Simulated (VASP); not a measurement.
# TaTi (Cmmm) in VASP: further runs

Runs on TaTi. Level: PBEsol. Tasks: single point.

Everything below comes from runs of VASP 6.6.1. Logs are shortened: lines on timing, memory, paths and dates and some standing lists are left out, and cuts for length are marked.

### Step 1. The cell of the first run

The structure is orthorhombic, space group Cmmm (No. 65). Conventional cell: a = 3.266 Å, b = 4.595 Å, c = 4.684 Å, α = 90.00°, β = 90.00°, γ = 90.00°. Within 3.7 Å of Ti (site symmetry mmm) lie 6 Ti at 2.82 to 3.27 Å and 8 Ta at 2.86 to 3.28 Å. Ta (site symmetry mmm) has 6 Ta at 2.82 to 3.27 Å and 8 Ti at 2.86 to 3.28 Å within 3.7 Å.

### Step 2. Single point, PBEsol, collinear spin

INCAR

```
SYSTEM = TaTi
PREC = Accurate
ENCUT = 520
EDIFF = 1E-6
ISMEAR = -1
SIGMA = 0.05
LREAL = .FALSE.
LASPH = .TRUE.
NELM = 150
ALGO = Normal
ISIF = 2
LWAVE = .FALSE.
LCHARG = .FALSE.
ISPIN = 2
MAGMOM = 0.8 0.8
LORBIT = 11
NUPDOWN = 1.6
LMAXMIX = 4
GGA = PS
NBANDS = 22
```

KPOINTS

```
Automatic mesh
0
G
  12 12 7
  0 0 0
```

POSCAR

```
TaTi
1.0
    1.6328756750     -2.2974926500      0.0000000000
    1.6328756750      2.2974926500      0.0000000000
    0.0000000000      0.0000000000      4.6841286900
Ti Ta
1 1
Direct
    0.5000000000      0.5000000000      0.5000000000
    0.0000000000      0.0000000000      0.0000000000
```

Potentials or basis: VASP PAW PBE potentials, release 64 (Ti_sv, Ta_pv).

Launch:

```bash
$ cat potpaw_PBE.64/Ti_sv/POTCAR potpaw_PBE.64/Ta_pv/POTCAR > POTCAR
$ mpirun -np 1 vasp_std > vasp.out
```

OUTCAR:

```text
SYSTEM = TaTi
   PREC = Accurate
   ENCUT = 520
   EDIFF = 1E-6
   ISMEAR = -1
   LREAL = .FALSE.
   LASPH = .TRUE.
   NELM = 150
   ISIF = 2
   ISPIN = 2
   LORBIT = 11
   NUPDOWN = 1.6
   GGA = PS

 ion  position               nearest neighbor table
   1  0.500  0.500  0.500-   2 2.86   2 2.86   2 2.86   2 2.86
   2  0.000  0.000  0.000-   1 2.86   1 2.86   1 2.86   1 2.86

  LATTYP: Found a base centered orthorhombic cell.
 ALAT       =     3.2657513500
 B/A-ratio  =     1.4070223993
 C/A-ratio  =     1.4343188406

  Lattice vectors:

 A1 = (   1.6328756750,  -2.2974926500,   0.0000000000)
 A2 = (   1.6328756750,   2.2974926500,   0.0000000000)
 A3 = (   0.0000000000,   0.0000000000,   4.6841286900)

Analysis of symmetry for initial positions (statically):
=====================================================================
 Subroutine PRICEL returns:
 Original cell was already a primitive cell.

 Routine SETGRP: Setting up the symmetry group for a
 base centered orthorhombic supercell.

 Subroutine GETGRP returns: Found  8 space group operations
 (whereof  8 operations were pure point group operations)
 out of a pool of  8 trial point group operations.

The static configuration has the point symmetry D_2h.

Analysis of symmetry for dynamics (positions and initial velocities):
=====================================================================
 Subroutine PRICEL returns:
 Original cell was already a primitive cell.

 Routine SETGRP: Setting up the symmetry group for a
 base centered orthorhombic supercell.

 Subroutine GETGRP returns: Found  8 space group operations
 (whereof  8 operations were pure point group operations)
 out of a pool of  8 trial point group operations.

The dynamic configuration has the point symmetry D_2h.

Analysis of structural, dynamic, and magnetic symmetry:
=====================================================================
 Subroutine PRICEL returns:
 Original cell was already a primitive cell.

 Routine SETGRP: Setting up the symmetry group for a
 base centered orthorhombic supercell.

 Subroutine GETGRP returns: Found  8 space group operations
 (whereof  8 operations were pure point group operations)
 out of a pool of  8 trial point group operations.

The overall configuration has the point symmetry D_2h.

 Subroutine INISYM returns: Found  8 space group operations
 (whereof  8 operations are pure point group operations),
 and found     1 'primitive' translations

----------------------------------------------------------------------------------------

                                     Primitive cell

  volume of cell :      35.1452

  direct lattice vectors                    reciprocal lattice vectors
     1.632875675 -2.297492650  0.000000000     0.306208248 -0.217628553  0.000000000
     1.632875675  2.297492650  0.000000000     0.306208248  0.217628553  0.000000000
     0.000000000  0.000000000  4.684128690     0.000000000  0.000000000  0.213486876

  length of vectors
     2.818644257  2.818644257  4.684128690     0.375666978  0.375666978  0.213486876

  position of ions in fractional coordinates (direct lattice)
     0.500000000  0.500000000  0.500000000
     0.000000000  0.000000000  0.000000000

  ion indices of the primitive-cell ions
   primitive index   ion index
                 1           1
                 2           2

----------------------------------------------------------------------------------------

 KPOINTS: Automatic mesh

Automatic generation of k-mesh.
 Grid dimensions read from file:
 generate k-points for:   12   12    7

 Generating k-lattice:

  Cartesian coordinates                     Fractional coordinates (reciprocal lattice)
     0.025517354 -0.018135713  0.000000000     0.083333333  0.000000000  0.000000000
     0.025517354  0.018135713  0.000000000     0.000000000  0.083333333  0.000000000
     0.000000000  0.000000000  0.030498125     0.000000000  0.000000000  0.142857143

  Length of vectors
     0.031305581  0.031305581  0.030498125

  Shift w.r.t. Gamma in fractional coordinates (k-lattice)
     0.000000000  0.000000000  0.000000000

 Subroutine IBZKPT returns following result:
 ===========================================

 Found    172 irreducible k-points:

 Following reciprocal coordinates:
            Coordinates               Weight
  0.000000  0.000000  0.000000      1.000000
  0.083333  0.000000  0.000000      4.000000
  0.166667 -0.000000  0.000000      4.000000
  0.250000  0.000000  0.000000      4.000000
  0.333333  0.000000  0.000000      4.000000
  0.416667  0.000000  0.000000      4.000000
[... 16 lines left out ...]
  0.500000  0.166667  0.000000      4.000000
 -0.416667  0.166667  0.000000      4.000000
 [... further k-points ...]
   k-points           NKPTS =    172   k-points in BZ     NKDIM =    172   number of bands    NBANDS=     22
   number of dos      NEDOS =    301   number of ions     NIONS =      2
   total plane-waves  NPLWV =  20736
   dimension x,y,z NGX =    24 NGY =   24 NGZ =   36
   dimension x,y,z NGXF=    48 NGYF=   48 NGZF=   72
   ions per type =               1   1
   NGX,Y,Z   is equivalent  to a cutoff of  14.16, 14.16, 12.78 a.u.
   NGXF,Y,Z  is equivalent  to a cutoff of  28.31, 28.31, 25.55 a.u.
 SYSTEM =  TaTi
   PREC   = accura    normal or accurate (medium, high low for compatibility)
   ISTART =      0    job   : 0-new  1-cont  2-samecut
   ICHARG =      2    charge: 1-file 2-atom 10-const
   ISPIN  =      2    spin polarized calculation?
   LNONCOLLINEAR =      F non collinear calculations
   LSORBIT =      F    spin-orbit coupling
   LASPH  =      T    aspherical Exc in radial PAW
   ENCUT  =  520.0 eV  38.22 Ry    6.18 a.u.   5.24  5.24  8.71*2*pi/ulx,y,z
   NELM   =    150;   NELMIN=  2; NELMDL= -5     # of ELM steps
   EDIFF  = 0.1E-05   stopping-criterion for ELM
   LREAL  =      F    real-space projection
   EDIFFG = 0.1E-04   stopping-criterion for IOM
   NSW    =      0    number of steps for IOM
   IBRION =     -1    ionic relax: 0-MD 1-quasi-New 2-CG
   NFREE  =      0    steps in history (QN), initial steepest desc. (CG)
   ISIF   =      2    stress and relaxation
   ISYM   =      2    0-nonsym 1-usesym 2-fastsym
   POTIM  = 0.5000    time-step for ionic-motion
   TEBEG  =    0.0;   TEEND  =   0.0 temperature during run
   PSTRESS=    0.0 pullay stress
   NELECT =      23.0000    total number of electrons
   NUPDOWN=       1.6000    fix difference up-down
   EMIN   =  10.00;   EMAX   =-10.00  energy-range for DOS
   EFERMI =   0.00;   METHOD = LEGACY
   ISMEAR =    -1;   SIGMA  =   0.05  broadening in eV -4-tet -1-fermi 0-gaus
   EFERMI_NEDOS =   21; number of points for ismear=-14 and -15
   IALGO  =     38    algorithm
   IMIX   =      4    mixing-type and parameters
     AMIX     =   0.40;   BMIX     =  1.00
     AMIX_MAG =   1.60;   BMIX_MAG =  1.00
  volume/ion in A,a.u.               =      17.57       118.59
  Fermi-wavevector in a.u.,A,eV,Ry     =   1.421332  2.685927 27.486267  2.020184
  Thomas-Fermi vector in A             =   2.542153
   LORBIT       =     11    0 simple, 1 ext, 2 COOP (PROOUT), +10 PAW based schemes
   GGA     = PS    functional components
   LHFCALC =     F    Hartree Fock is set to
   AEXX    =    0.0000 exact exchange contribution
   IVDW    =     0    specifies the selected vdW correction
   LEPSILON=     F    determine dielectric tensor
   LRPA    =     F    only Hartree local field effects (RPA)
 spin polarized calculation
  energy-cutoff  :      520.00
  volume of cell :       35.15
 maximum number of plane-waves:       958
 NGX is ok and might be reduce to    24
   NGX = 11   NGY = 11   NGZ = 17

 number of electron      22.9999997 magnetization       1.5999999

 Free energy of the ion-electron system (eV)
  ---------------------------------------------------
  ext. energy  EPLUGINS =         0.00000000
  ---------------------------------------------------
  free energy    TOTEN  =       -20.66348703 eV

  energy without entropy =      -20.64035872  energy(sigma->0) =      -20.65192287

 E-fermi :   6.5321     XC(G=0): -12.2135

 val. band max:        6.8505321230   @ k =  -0.3333   0.1667   0.2857
 cond. band min:       6.5347299412   @ k =   0.3333   0.1667   0.0000
 fundamental gap:     -0.3158021818
 Fermi energy:         6.8642100935

 spin component 1

 k-point     1 :       0.0000    0.0000    0.0000
  band No.  band energies     occupation
      1     -49.7927      1.00000
      2     -27.2772      1.00000
      3     -26.6287      1.00000
      4     -26.3483      1.00000
      5     -25.9609      1.00000
      6     -25.8733      1.00000
[... 14 lines left out ...]
     21      19.2275      0.00000
     22      21.2264      0.00000
[... 552 lines left out ...]
  band No.  band energies     occupation
      1     -49.7171      1.00000
      2     -27.3427      1.00000
      3     -27.0379      1.00000
      4     -26.7083      1.00000
      5     -26.3219      1.00000
      6     -26.0084      1.00000
[... 14 lines left out ...]
     21      16.5302      0.00000
     22      20.8198      0.00000

 [... further k-points ...]

 spin component 2

 k-point     1 :       0.0000    0.0000    0.0000
  band No.  band energies     occupation
      1     -49.0600      1.00000
      2     -27.0612      1.00000
      3     -26.4734      1.00000
      4     -26.2346      1.00000
      5     -25.3003      1.00000
      6     -25.1726      1.00000
[... 14 lines left out ...]
     21      19.6885      0.00000
     22      21.3758      0.00000
[... 552 lines left out ...]
  band No.  band energies     occupation
      1     -48.9862      1.00000
      2     -27.2040      1.00000
      3     -26.8563      1.00000
      4     -26.5637      1.00000
      5     -25.5651      1.00000
      6     -25.3154      1.00000
[... 14 lines left out ...]
     21      17.0550      0.00000
     22      21.3534      0.00000

 [... further k-points ...]

------------------------ aborting loop because EDIFF is reached ----------------------------------------

  FORCE on cell =-STRESS in cart. coord.  units (eV):
  Direction    XX          YY          ZZ          XY          YZ          ZX
  --------------------------------------------------------------------------------------
  -------------------------------------------------------------------------------------
  Total       -0.2429347     -0.7835142     -0.6968370      0.0000000      0.0000000      0.0000000
  in kB      -11.0747526    -35.7183487    -31.7669639      0.0000000      0.0000000      0.0000000
  external PRESSURE =     -26.1866884 kB  Pullay stress =       0.0000000 kB

 VOLUME and BASIS-vectors are now :
 -----------------------------------------------------------------------------
  energy-cutoff  :      520.00
  volume of cell :       35.15
      direct lattice vectors                 reciprocal lattice vectors
     1.632875675 -2.297492650  0.000000000     0.306208248 -0.217628553  0.000000000
     1.632875675  2.297492650  0.000000000     0.306208248  0.217628553  0.000000000
     0.000000000  0.000000000  4.684128690     0.000000000  0.000000000  0.213486876

 POSITION                                       TOTAL-FORCE (eV/Angst)
 -----------------------------------------------------------------------------------
      1.63288      0.00000      2.34206         0.000000      0.000000      0.000000
      0.00000      0.00000      0.00000         0.000000      0.000000      0.000000
 -----------------------------------------------------------------------------------
    total drift:                                0.000000      0.000000     -0.000000

  FREE ENERGIE OF THE ION-ELECTRON SYSTEM (eV)
  ---------------------------------------------------
  free  energy   TOTEN  =       -20.6634870258 eV

  energy  without entropy=      -20.6403587161  energy(sigma->0) =      -20.65192287

 total charge

# of ion       s       p       d       tot
------------------------------------------
    1        2.237   6.138   1.922  10.296
    2        0.382   6.145   2.403   8.931
--------------------------------------------------
tot          2.619  12.282   4.325  19.227

 magnetization (x)

# of ion       s       p       d       tot
------------------------------------------
    1        0.012   0.056   0.770   0.839
    2        0.001   0.049   0.211   0.260
--------------------------------------------------
tot          0.013   0.105   0.981   1.099
```

Run time: 2.1 min. Hardware: 1 thread of AMD EPYC 9R45 (Zen 5), shared host; peak memory 0.29 GiB.

Results:

| Item | Value |
| --- | --- |
| Free energy | -20.6635 eV |
| Pressure | -2.6 GPa |
| Net moment | 1.60 μB per cell |
| Site moments | Ti +0.84; Ta +0.26 μB |
| Valence electrons inside the program's atomic spheres | Ti 10.30; Ta 8.93 |

Caveat: the PAW data sets were made with another functional, which shifts forces and pressure a little; spin-orbit coupling is left out, which moves the levels of the heavy elements; the total moment is fixed, so each spin has its own Fermi level.

### Step 3. Single point, PBEsol, collinear spin

INCAR

```
PREC = Accurate
ENCUT = 520
EDIFF = 1E-7
ISMEAR = -1
SIGMA = 0.05
LREAL = F
LASPH = T
NELM = 150
ALGO = Normal
ISIF = 2
LWAVE = F
LCHARG = F
ISPIN = 2
MAGMOM = 1.2 1.2
LORBIT = 11
NUPDOWN = 2.4
LMAXMIX = 4
GGA = PS
NBANDS = 22
```

KPOINTS

```
regular mesh
0
Gamma
  12 12 7
```

POSCAR is that of step 2.

Potentials or basis: VASP PAW PBE potentials, release 64 (Ti_sv, Ta_pv).

Launch:

```bash
$ cat potpaw_PBE.64/Ti_sv/POTCAR potpaw_PBE.64/Ta_pv/POTCAR > POTCAR
$ mpirun -np 1 vasp_std > vasp.out
```

Run time: 2.4 min. Hardware: 1 thread of AMD EPYC 9R45 (Zen 5), shared host; peak memory 0.29 GiB.

The run converged. Its results:

| Item | Value |
| --- | --- |
| Free energy | -20.4549 eV |
| Pressure | -0.3 GPa |
| Net moment | 2.40 μB per cell |
| Site moments | Ti +1.13; Ta +0.50 μB |
| Valence electrons inside the program's atomic spheres | Ti 10.31; Ta 8.93 |

Stress tensor (GPa, compression positive):
```
 0.17  0.00  0.00
 0.00 -1.35  0.00
 0.00  0.00  0.18
```

Caveat: the PAW data sets were made with another functional, which shifts forces and pressure a little; spin-orbit coupling is left out, which moves the levels of the heavy elements; the total moment is fixed, so each spin has its own Fermi level.
